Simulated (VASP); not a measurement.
# SmClO: what each functional gives, and what it costs, part 3 of 12

Aim: the band gap of SmClO at many levels of theory on one cell, with the cost of each. The start is a cell from a database of measured crystal structures.

VASP 6.6.1, plane waves and PAW; the level of theory is named at each step.

Still holding for the runs below: DFT+U on an f shell has many metastable occupations, and no search among them was made.

So far. Step 2 (Magnetic order: ferromagnetic): The run ends ferromagnetic with a largest moment of 4.92 μB, and the mesh shows a gap of 2.21 eV.

The database entry behind the starting cell differs from later determinations by our own check (rounded inner coordinates), so it need not match the best structure at ambient conditions.

## Step 3: Magnetic order: antiferromagnetic within the cell

This step: PBEsol, DFT+U (Sm f 6 eV), spin-polarised from an antiferromagnetic start; plane waves and PAW (Sm, Cl, O) (VASP 6.6.1).

Next, a pattern with opposite moments.

The input, INCAR:

```
SYSTEM = SmClO
PREC = Accurate
ENCUT = 520
EDIFF = 1E-06
NELM = 150
ISMEAR = -1
SIGMA = 0.05
LREAL = .FALSE.
ALGO = Normal
GGA = PS
NBANDS = 38
ISPIN = 2
MAGMOM = 5 -5 0 0 0 0
LDAU = .TRUE.
LDAUTYPE = 2
LDAUL = 3 -1 -1
LDAUU = 6 0 0
LDAUJ = 0 0 0
LDAUPRINT = 1
LASPH = .TRUE.
LMAXMIX = 6
AMIX = 0.2
BMIX = 1E-04
AMIX_MAG = 0.8
BMIX_MAG = 1E-04
LORBIT = 11
LWAVE = .FALSE.
LCHARG = .FALSE.
KPAR = 8
ISIF = 2
```

The input, POSCAR:

```
SmClO
1.0
    3.9820000000      0.0000000000      0.0000000000
    0.0000000000      3.9820000000      0.0000000000
    0.0000000000      0.0000000000      6.7210000000
Sm Cl O
2 2 2
Direct
    0.0000000000      0.5000000000      0.1700000000
    0.5000000000      0.0000000000      0.8300000000
    0.0000000000      0.5000000000      0.6300000000
    0.5000000000      0.0000000000      0.3700000000
    0.0000000000      0.0000000000      0.0000000000
    0.5000000000      0.5000000000      0.0000000000
```

The input, KPOINTS:

```
Automatic mesh
0
Gamma
6 6 4
0 0 0
```

PAW data sets: Sm, Cl and O (PBE family, release 64).

Command:

```bash
$ mpirun -np 8 vasp_std
```

Log:

```text
[banner, memory and clock lines left out]
running    8 mpi-ranks, on    1 nodes
 distrk:  each k-point on    1 cores,    8 groups
 distr:  one band on    1 cores,    1 groups

 POSCAR found type information on POSCAR SmClO
 POSCAR found :  3 types and       6 ions
 [... a notice as in an earlier step ...]

 [... a notice as in an earlier step ...]

 LDA part: xc-table for (Slater+PW92), standard interpolation
 POSCAR, INCAR and KPOINTS ok, starting setup
 FFT: planning ... GRIDC
 FFT: planning ... GRID_SOFT
 FFT: planning ... GRID
 WAVECAR not read
 entering main loop
       N       E                     dE             d eps       ncg     rms          rms(c)
DAV:   1     0.567642811222E+03    0.56764E+03   -0.21741E+04  6530   0.621E+03
DAV:   2     0.134313206220E+03   -0.43333E+03   -0.39220E+03  6672   0.635E+02
DAV:   3    -0.166692081993E+02   -0.15098E+03   -0.14361E+03  7792   0.330E+02
DAV:   4    -0.369963957152E+02   -0.20327E+02   -0.20099E+02  8370   0.119E+02
DAV:   5    -0.396101504533E+02   -0.26138E+01   -0.25805E+01  9016   0.373E+01    0.576E+01
DAV:   6    -0.420889918102E+02   -0.24788E+01   -0.31454E+01  8672   0.884E+01    0.115E+02
DAV:   7    -0.424415319681E+02   -0.35254E+00   -0.68952E+00  8552   0.159E+01    0.633E+01
DAV:   8    -0.449407401249E+02   -0.24992E+01   -0.26173E+00  9016   0.325E+01    0.487E+01
DAV:   9    -0.469829266681E+02   -0.20422E+01   -0.27141E+00  8606   0.132E+02    0.592E+01
DAV:  10    -0.479981460002E+02   -0.10152E+01   -0.53191E+00  8992   0.120E+02    0.934E+01
DAV:  11    -0.483547798361E+02   -0.35663E+00   -0.35792E+00  8736   0.316E+01    0.733E+01
DAV:  12    -0.484665278466E+02   -0.11175E+00   -0.59730E-01  8984   0.598E+00    0.700E+01
DAV:  13    -0.484368553009E+02    0.29673E-01   -0.65346E-01  8688   0.215E+01    0.592E+01
DAV:  14    -0.484747109573E+02   -0.37856E-01   -0.48643E-01  8912   0.180E+01    0.537E+01
DAV:  15    -0.485059757267E+02   -0.31265E-01   -0.20766E-01  9084   0.133E+01    0.514E+01
DAV:  16    -0.485193803489E+02   -0.13405E-01   -0.14805E-01  9040   0.338E+00    0.500E+01
DAV:  17    -0.485041367482E+02    0.15244E-01   -0.50318E-02  9040   0.566E+00    0.525E+01
DAV:  18    -0.485112118632E+02   -0.70751E-02   -0.68995E-03  8960   0.313E+00    0.529E+01
DAV:  19    -0.485162258968E+02   -0.50140E-02   -0.39014E-03  8956   0.108E+00    0.570E+01
DAV:  20    -0.485195014044E+02   -0.32755E-02   -0.22536E-03  8800   0.141E+00    0.575E+01
DAV:  21    -0.485217616464E+02   -0.22602E-02   -0.11346E-03  9102   0.820E-01    0.595E+01
DAV:  22    -0.485105480778E+02    0.11214E-01   -0.61769E-03  9088   0.277E+00    0.573E+01
DAV:  23    -0.485122089087E+02   -0.16608E-02   -0.16099E-03  7730   0.357E-01    0.576E+01
DAV:  24    -0.485104708621E+02    0.17380E-02   -0.49728E-04  9104   0.299E-01    0.575E+01
DAV:  25    -0.484992449885E+02    0.11226E-01   -0.77737E-03  8560   0.160E+00    0.544E+01
DAV:  26    -0.484855873461E+02    0.13658E-01   -0.52796E-02  8698   0.535E+00    0.429E+01
DAV:  27    -0.484899973589E+02   -0.44100E-02   -0.80295E-02  8608   0.460E+00    0.312E+01
DAV:  28    -0.484916032644E+02   -0.16059E-02   -0.26290E-02  7970   0.795E-01    0.316E+01
DAV:  29    -0.484952224030E+02   -0.36191E-02   -0.35714E-03  9120   0.171E+00    0.321E+01
DAV:  30    -0.484954775936E+02   -0.25519E-03   -0.20212E-03  8392   0.272E-01    0.314E+01
[...]
DAV:  46    -0.484862871283E+02    0.84842E-03   -0.14275E-03  8998   0.281E-01    0.408E+00
DAV:  47    -0.484847840106E+02    0.15031E-02   -0.29229E-03  8848   0.845E-01    0.156E+00
DAV:  48    -0.484844970633E+02    0.28695E-03   -0.24396E-03  8344   0.439E-01    0.397E-01
DAV:  49    -0.484845062246E+02   -0.91613E-05   -0.67545E-04  8992   0.265E-01    0.552E-01
DAV:  50    -0.484844990023E+02    0.72222E-05   -0.15922E-04  9080   0.183E-01    0.459E-01
DAV:  51    -0.484844971362E+02    0.18662E-05   -0.61861E-05  8114   0.292E-01    0.144E-01
DAV:  52    -0.484845047545E+02   -0.76183E-05   -0.69611E-05  8914   0.688E-02    0.922E-02
DAV:  53    -0.484845058461E+02   -0.10916E-05   -0.10215E-05  6010   0.558E-02    0.139E-01
DAV:  54    -0.484845084704E+02   -0.26243E-05   -0.18347E-05  7550   0.322E-02    0.246E-01
DAV:  55    -0.484845067174E+02    0.17529E-05   -0.46932E-06  4898   0.641E-02    0.283E-01
DAV:  56    -0.484845069880E+02   -0.27056E-06   -0.11462E-05  6436   0.254E-02    0.232E-01
DAV:  57    -0.484845074126E+02   -0.42466E-06   -0.10815E-06  3660   0.424E-02
   1 F= -.48484507E+02 E0= -.48484507E+02  d E =-.840253E-10  mag=    -0.0000
```

Elapsed: 2.3 min, on 8 MPI ranks of Intel Xeon 6975P-C (Granite Rapids), shared host; peak memory 3.5 GiB.

From OUTCAR (step 3):

```text
 Found     30 irreducible k-points:

   k-points           NKPTS =     30   k-points in BZ     NKDIM =     30   number of bands    NBANDS=     38

   NELECT =      58.0000    total number of electrons

atom =   1  type =  1  l = 3

 onsite density matrix

spin component  1

  0.9933 -0.0000  0.0011 -0.0000  0.0000 -0.0000  0.0000
 -0.0000  0.9937 -0.0000 -0.0000  0.0000 -0.0000  0.0000
  0.0011 -0.0000  0.9931 -0.0000  0.0000 -0.0000  0.0000
 -0.0000 -0.0000 -0.0000  0.0248 -0.0000 -0.0000  0.0000
  0.0000  0.0000  0.0000 -0.0000  0.9931 -0.0000 -0.0011
 -0.0000 -0.0000 -0.0000 -0.0000 -0.0000  0.0367  0.0000
  0.0000  0.0000  0.0000  0.0000 -0.0011  0.0000  0.9933

spin component  2

  0.0088  0.0000  0.0013 -0.0000 -0.0000 -0.0000  0.0000
  0.0000  0.0069  0.0000 -0.0000  0.0000  0.0000 -0.0000
  0.0013  0.0000  0.0052 -0.0000 -0.0000  0.0000 -0.0000
 -0.0000 -0.0000 -0.0000  0.0118  0.0000 -0.0000 -0.0000
 -0.0000  0.0000 -0.0000  0.0000  0.0052 -0.0000 -0.0013
 -0.0000  0.0000  0.0000 -0.0000 -0.0000  0.0199 -0.0000
  0.0000 -0.0000 -0.0000 -0.0000 -0.0013 -0.0000  0.0088

 occupancies and eigenvectors

  o =  0.0048  v =  0.0000  0.0000  0.0000  0.0000  0.0000  0.0000  0.0000 -0.3013  0.0000  0.9535 -0.0000 -0.0000 -0.0000  0.0000      0.0000  0.0000  0.0000  0.0000  0.0000  0.0000  0.0000  0.0000  0.0000  0.0000  0.0000  0.0000  0.0000  0.0000
  o =  0.0048  v =  0.0000  0.0000  0.0000  0.0000  0.0000  0.0000  0.0000  0.0000 -0.0000 -0.0000  0.0000 -0.9535 -0.0000 -0.3013      0.0000  0.0000  0.0000  0.0000  0.0000  0.0000  0.0000  0.0000  0.0000  0.0000  0.0000  0.0000  0.0000  0.0000
  o =  0.0069  v =  0.0000  0.0000  0.0000  0.0000  0.0000  0.0000  0.0000  0.0000 -1.0000  0.0000  0.0000  0.0000  0.0000  0.0000      0.0000  0.0000  0.0000  0.0000  0.0000  0.0000  0.0000  0.0000  0.0000  0.0000  0.0000  0.0000  0.0000  0.0000
  o =  0.0092  v =  0.0000  0.0000  0.0000  0.0000  0.0000  0.0000  0.0000  0.0000 -0.0000 -0.0000 -0.0000 -0.3013 -0.0000  0.9535      0.0000  0.0000  0.0000  0.0000  0.0000  0.0000  0.0000  0.0000  0.0000  0.0000  0.0000  0.0000  0.0000  0.0000
  o =  0.0092  v =  0.0000  0.0000  0.0000  0.0000  0.0000  0.0000  0.0000 -0.9535  0.0000 -0.3013  0.0000  0.0000  0.0000 -0.0000      0.0000  0.0000  0.0000  0.0000  0.0000  0.0000  0.0000  0.0000  0.0000  0.0000  0.0000  0.0000  0.0000  0.0000
  o =  0.0118  v =  0.0000  0.0000  0.0000  0.0000  0.0000  0.0000  0.0000  0.0000  0.0000  0.0000  1.0000  0.0000  0.0000  0.0000      0.0000  0.0000  0.0000  0.0000  0.0000  0.0000  0.0000  0.0000  0.0000  0.0000  0.0000  0.0000  0.0000  0.0000
  o =  0.0199  v =  0.0000  0.0000  0.0000  0.0000  0.0000  0.0000  0.0000  0.0000  0.0000  0.0000 -0.0000 -0.0000  1.0000  0.0000      0.0000  0.0000  0.0000  0.0000  0.0000  0.0000  0.0000  0.0000  0.0000  0.0000  0.0000  0.0000  0.0000  0.0000
  o =  0.0248  v = -0.0000  0.0000 -0.0000 -1.0000  0.0000 -0.0000  0.0000  0.0000  0.0000  0.0000  0.0000  0.0000  0.0000  0.0000      0.0000  0.0000  0.0000  0.0000  0.0000  0.0000  0.0000  0.0000  0.0000  0.0000  0.0000  0.0000  0.0000  0.0000
  o =  0.0367  v =  0.0000 -0.0000  0.0000 -0.0000  0.0000  1.0000 -0.0000  0.0000  0.0000  0.0000  0.0000  0.0000  0.0000  0.0000      0.0000  0.0000  0.0000  0.0000  0.0000  0.0000  0.0000  0.0000  0.0000  0.0000  0.0000  0.0000  0.0000  0.0000
  o =  0.9921  v =  0.6663  0.0000 -0.7457  0.0000 -0.0000  0.0000 -0.0000  0.0000  0.0000  0.0000  0.0000  0.0000  0.0000  0.0000      0.0000  0.0000  0.0000  0.0000  0.0000  0.0000  0.0000  0.0000  0.0000  0.0000  0.0000  0.0000  0.0000  0.0000
  o =  0.9921  v =  0.0000 -0.0000 -0.0000  0.0000  0.7457 -0.0000  0.6663  0.0000  0.0000  0.0000  0.0000  0.0000  0.0000  0.0000      0.0000  0.0000  0.0000  0.0000  0.0000  0.0000  0.0000  0.0000  0.0000  0.0000  0.0000  0.0000  0.0000  0.0000
  o =  0.9937  v =  0.0000 -1.0000  0.0000 -0.0000  0.0000  0.0000 -0.0000  0.0000  0.0000  0.0000  0.0000  0.0000  0.0000  0.0000      0.0000  0.0000  0.0000  0.0000  0.0000  0.0000  0.0000  0.0000  0.0000  0.0000  0.0000  0.0000  0.0000  0.0000
  o =  0.9943  v =  0.7457  0.0000  0.6663 -0.0000 -0.0000 -0.0000  0.0000  0.0000  0.0000  0.0000  0.0000  0.0000  0.0000  0.0000      0.0000  0.0000  0.0000  0.0000  0.0000  0.0000  0.0000  0.0000  0.0000  0.0000  0.0000  0.0000  0.0000  0.0000
  o =  0.9943  v =  0.0000  0.0000  0.0000  0.0000  0.6663 -0.0000 -0.7457  0.0000  0.0000  0.0000  0.0000  0.0000  0.0000  0.0000      0.0000  0.0000  0.0000  0.0000  0.0000  0.0000  0.0000  0.0000  0.0000  0.0000  0.0000  0.0000  0.0000  0.0000

atom =   2  type =  1  l = 3

 onsite density matrix

spin component  1

  0.0088  0.0000  0.0013 -0.0000  0.0000 -0.0000 -0.0000
  0.0000  0.0069  0.0000  0.0000  0.0000  0.0000 -0.0000
  0.0013  0.0000  0.0052 -0.0000  0.0000  0.0000  0.0000
 -0.0000  0.0000 -0.0000  0.0118  0.0000 -0.0000 -0.0000
  0.0000  0.0000  0.0000  0.0000  0.0052 -0.0000 -0.0013
 -0.0000  0.0000  0.0000 -0.0000 -0.0000  0.0199 -0.0000
 -0.0000 -0.0000  0.0000 -0.0000 -0.0013 -0.0000  0.0088

spin component  2

  0.9933 -0.0000  0.0011 -0.0000  0.0000 -0.0000  0.0000
 -0.0000  0.9937  0.0000  0.0000  0.0000 -0.0000  0.0000
  0.0011  0.0000  0.9931 -0.0000 -0.0000 -0.0000 -0.0000
 -0.0000  0.0000 -0.0000  0.0248 -0.0000  0.0000  0.0000
[...]
o =  0.0118  v =  0.0000 -0.0000  0.0000  1.0000  0.0000  0.0000  0.0000  0.0000  0.0000  0.0000  0.0000  0.0000  0.0000  0.0000      0.0000  0.0000  0.0000  0.0000  0.0000  0.0000  0.0000  0.0000  0.0000  0.0000  0.0000  0.0000  0.0000  0.0000
  o =  0.0199  v =  0.0000 -0.0000  0.0000 -0.0000  0.0000  1.0000 -0.0000  0.0000  0.0000  0.0000  0.0000  0.0000  0.0000  0.0000      0.0000  0.0000  0.0000  0.0000  0.0000  0.0000  0.0000  0.0000  0.0000  0.0000  0.0000  0.0000  0.0000  0.0000
  o =  0.0248  v =  0.0000  0.0000  0.0000  0.0000  0.0000  0.0000  0.0000  0.0000  0.0000 -0.0000 -1.0000  0.0000  0.0000 -0.0000      0.0000  0.0000  0.0000  0.0000  0.0000  0.0000  0.0000  0.0000  0.0000  0.0000  0.0000  0.0000  0.0000  0.0000
  o =  0.0367  v =  0.0000  0.0000  0.0000  0.0000  0.0000  0.0000  0.0000  0.0000 -0.0000  0.0000  0.0000  0.0000  1.0000 -0.0000      0.0000  0.0000  0.0000  0.0000  0.0000  0.0000  0.0000  0.0000  0.0000  0.0000  0.0000  0.0000  0.0000  0.0000
  o =  0.9921  v =  0.0000  0.0000  0.0000  0.0000  0.0000  0.0000  0.0000  0.6663  0.0000 -0.7457  0.0000 -0.0000  0.0000 -0.0000      0.0000  0.0000  0.0000  0.0000  0.0000  0.0000  0.0000  0.0000  0.0000  0.0000  0.0000  0.0000  0.0000  0.0000
  o =  0.9921  v =  0.0000  0.0000  0.0000  0.0000  0.0000  0.0000  0.0000  0.0000  0.0000 -0.0000  0.0000  0.7457 -0.0000  0.6663      0.0000  0.0000  0.0000  0.0000  0.0000  0.0000  0.0000  0.0000  0.0000  0.0000  0.0000  0.0000  0.0000  0.0000
  o =  0.9937  v =  0.0000  0.0000  0.0000  0.0000  0.0000  0.0000  0.0000  0.0000  1.0000  0.0000 -0.0000 -0.0000  0.0000  0.0000      0.0000  0.0000  0.0000  0.0000  0.0000  0.0000  0.0000  0.0000  0.0000  0.0000  0.0000  0.0000  0.0000  0.0000
  o =  0.9943  v =  0.0000  0.0000  0.0000  0.0000  0.0000  0.0000  0.0000 -0.7457  0.0000 -0.6663  0.0000 -0.0000  0.0000 -0.0000      0.0000  0.0000  0.0000  0.0000  0.0000  0.0000  0.0000  0.0000  0.0000  0.0000  0.0000  0.0000  0.0000  0.0000
  o =  0.9943  v =  0.0000  0.0000  0.0000  0.0000  0.0000  0.0000  0.0000  0.0000  0.0000 -0.0000 -0.0000  0.6663  0.0000 -0.7457      0.0000  0.0000  0.0000  0.0000  0.0000  0.0000  0.0000  0.0000  0.0000  0.0000  0.0000  0.0000  0.0000  0.0000

 E-fermi :   3.3304

 spin component 1
 k-point     1 :       0.0000    0.0000    0.0000
  band No.  band energies     occupation
    ...
     25       1.1253      1.00000
     26       1.1253      1.00000
     27       1.6689      1.00000
     28       2.2379      1.00000
     29       2.2379      1.00000
     30       4.5563      0.00000
     31       4.7520      0.00000
     32       6.8465      0.00000
     33       7.0496      0.00000
     34       7.5373      0.00000
    ...

 k-point     2 :       0.1667    0.0000    0.0000
  band No.  band energies     occupation
    ...
     25       0.9176      1.00000
     26       1.2396      1.00000
     27       1.5888      1.00000
     28       1.9084      1.00000
     29       2.0597      1.00000
     30       4.5728      0.00000
     31       4.8117      0.00000
     32       7.0963      0.00000
     33       7.1391      0.00000
     34       7.6372      0.00000
    ...

 k-point     3 :       0.3333    0.0000    0.0000
  band No.  band energies     occupation
    ...
     25       0.7858      1.00000
     26       0.8113      1.00000
     27       1.3214      1.00000
     28       1.6001      1.00000
     29       1.9262      1.00000
     30       4.6080      0.00000
     31       4.9099      0.00000
     32       7.1430      0.00000
     33       7.4417      0.00000
     34       7.5726      0.00000
    ...

 k-point     4 :       0.5000    0.0000    0.0000
  band No.  band energies     occupation
    ...
     25       0.9072      1.00000
     26       0.9491      1.00000
     27       1.0685      1.00000
     28       1.4946      1.00000
     29       1.7012      1.00000
     30       4.6277      0.00000
     31       4.9615      0.00000
     32       7.1040      0.00000
     33       7.5545      0.00000
     34       7.5942      0.00000
    ...

  Total       -0.6501644     -0.6501644     -0.2842814      0.0000000      0.0000000      0.0000000
  in kB       -9.7745640     -9.7745640     -4.2738832      0.0000000      0.0000000      0.0000000
  external PRESSURE =      -7.9410037 kB  Pullay stress =       0.0000000 kB

 POSITION                                       TOTAL-FORCE (eV/Angst)
 -----------------------------------------------------------------------------------
      0.00000      1.99100      1.14257         0.000000     -0.000000      0.443709
      1.99100      0.00000      5.57843         0.000000      0.000000     -0.443709
      0.00000      1.99100      4.23423         0.000000     -0.000000     -0.076187
      1.99100      0.00000      2.48677         0.000000     -0.000000      0.076187
      0.00000      0.00000      0.00000         0.000000      0.000000      0.000000
      1.99100      1.99100      0.00000         0.000000     -0.000000      0.000000
 -----------------------------------------------------------------------------------
    total drift:                                0.000000      0.000000      0.000000

  FREE ENERGIE OF THE ION-ELECTRON SYSTEM (eV)
  ---------------------------------------------------
  free  energy   TOTEN  =       -48.4845074126 eV

  energy  without entropy=      -48.4845074126  energy(sigma->0) =      -48.48450741

 total charge
# of ion       s       p       d       f       tot
--------------------------------------------------
    1        2.022   5.642   0.581   5.085  13.331
    2        2.022   5.642   0.581   5.085  13.331
    3        1.586   3.529   0.000   0.000   5.115
    4        1.586   3.529   0.000   0.000   5.115
    5        1.559   3.479   0.000   0.000   5.038
    6        1.559   3.479   0.000   0.000   5.038
--------------------------------------------------
tot         10.334  25.300   1.162  10.171  46.968

 magnetization (x)
# of ion       s       p       d       f       tot
--------------------------------------------------
    1       -0.013  -0.078   0.052   4.956   4.917
    2        0.013   0.078  -0.052  -4.956  -4.917
    3        0.000   0.007   0.000   0.000   0.007
    4       -0.000  -0.007   0.000   0.000  -0.007
    5        0.000   0.000   0.000   0.000   0.000
    6        0.000   0.000   0.000   0.000   0.000
--------------------------------------------------
tot          0.000   0.000   0.000   0.000   0.000

[... 8 parts as in an earlier step ...]

[... 4 further parts left out ...]
```

This step gave:

| Item | Value |
| --- | --- |
| electronic steps | 57 |
| bands | 38 |
| free energy (TOTEN) | -48.48 eV |
| Fermi energy | 3.330 eV |
| pressure | -0.7941 GPa |
| gap on the k-mesh | 2.281 eV |
| least direct gap on the k-mesh | 2.318 eV |

Spin moment in the PAW sphere by atom:

```csv
atom,spin moment in the PAW sphere (μB)
Sm1,4.92
Sm2,-4.92
Cl3,0.01
Cl4,-0.01
O5,0.00
O6,0.00
```

Force by atom:

```csv
atom,x (eV/Å),y (eV/Å),z (eV/Å),size
Sm1,0.000,0.000,0.444,0.444
Sm2,0.000,0.000,-0.444,0.444
Cl3,0.000,0.000,-0.076,0.076
Cl4,0.000,0.000,0.076,0.076
O5,0.000,0.000,0.000,0.000
O6,0.000,0.000,0.000,0.000
```

The energy lies +0.3 meV an atom from the first pattern. The run ends antiferromagnetic with a largest moment of 4.92 μB, and the mesh shows a gap of 2.28 eV.

(Continued in part 4 of 12.)

[Lines on the potential files, build, host, timing and source positions are cut from VASP's logs without a mark.]

[Logs are printed without paths, hosts, clocks, repeated set-up lines and the standing remarks that a program may print on its own settings, such as how far it seeks lower states.]

[Hosts, paths, dates, database ids (printed as entryN), source tags and the programs' standing remarks are cut or masked in the printed files.]

[A measured line is paired with the nearest computed mode of its activity, which favours agreement.]

[In band tables of VASP the shares of atoms and orbitals are scaled to a sum of 1 inside the atoms' spheres.]
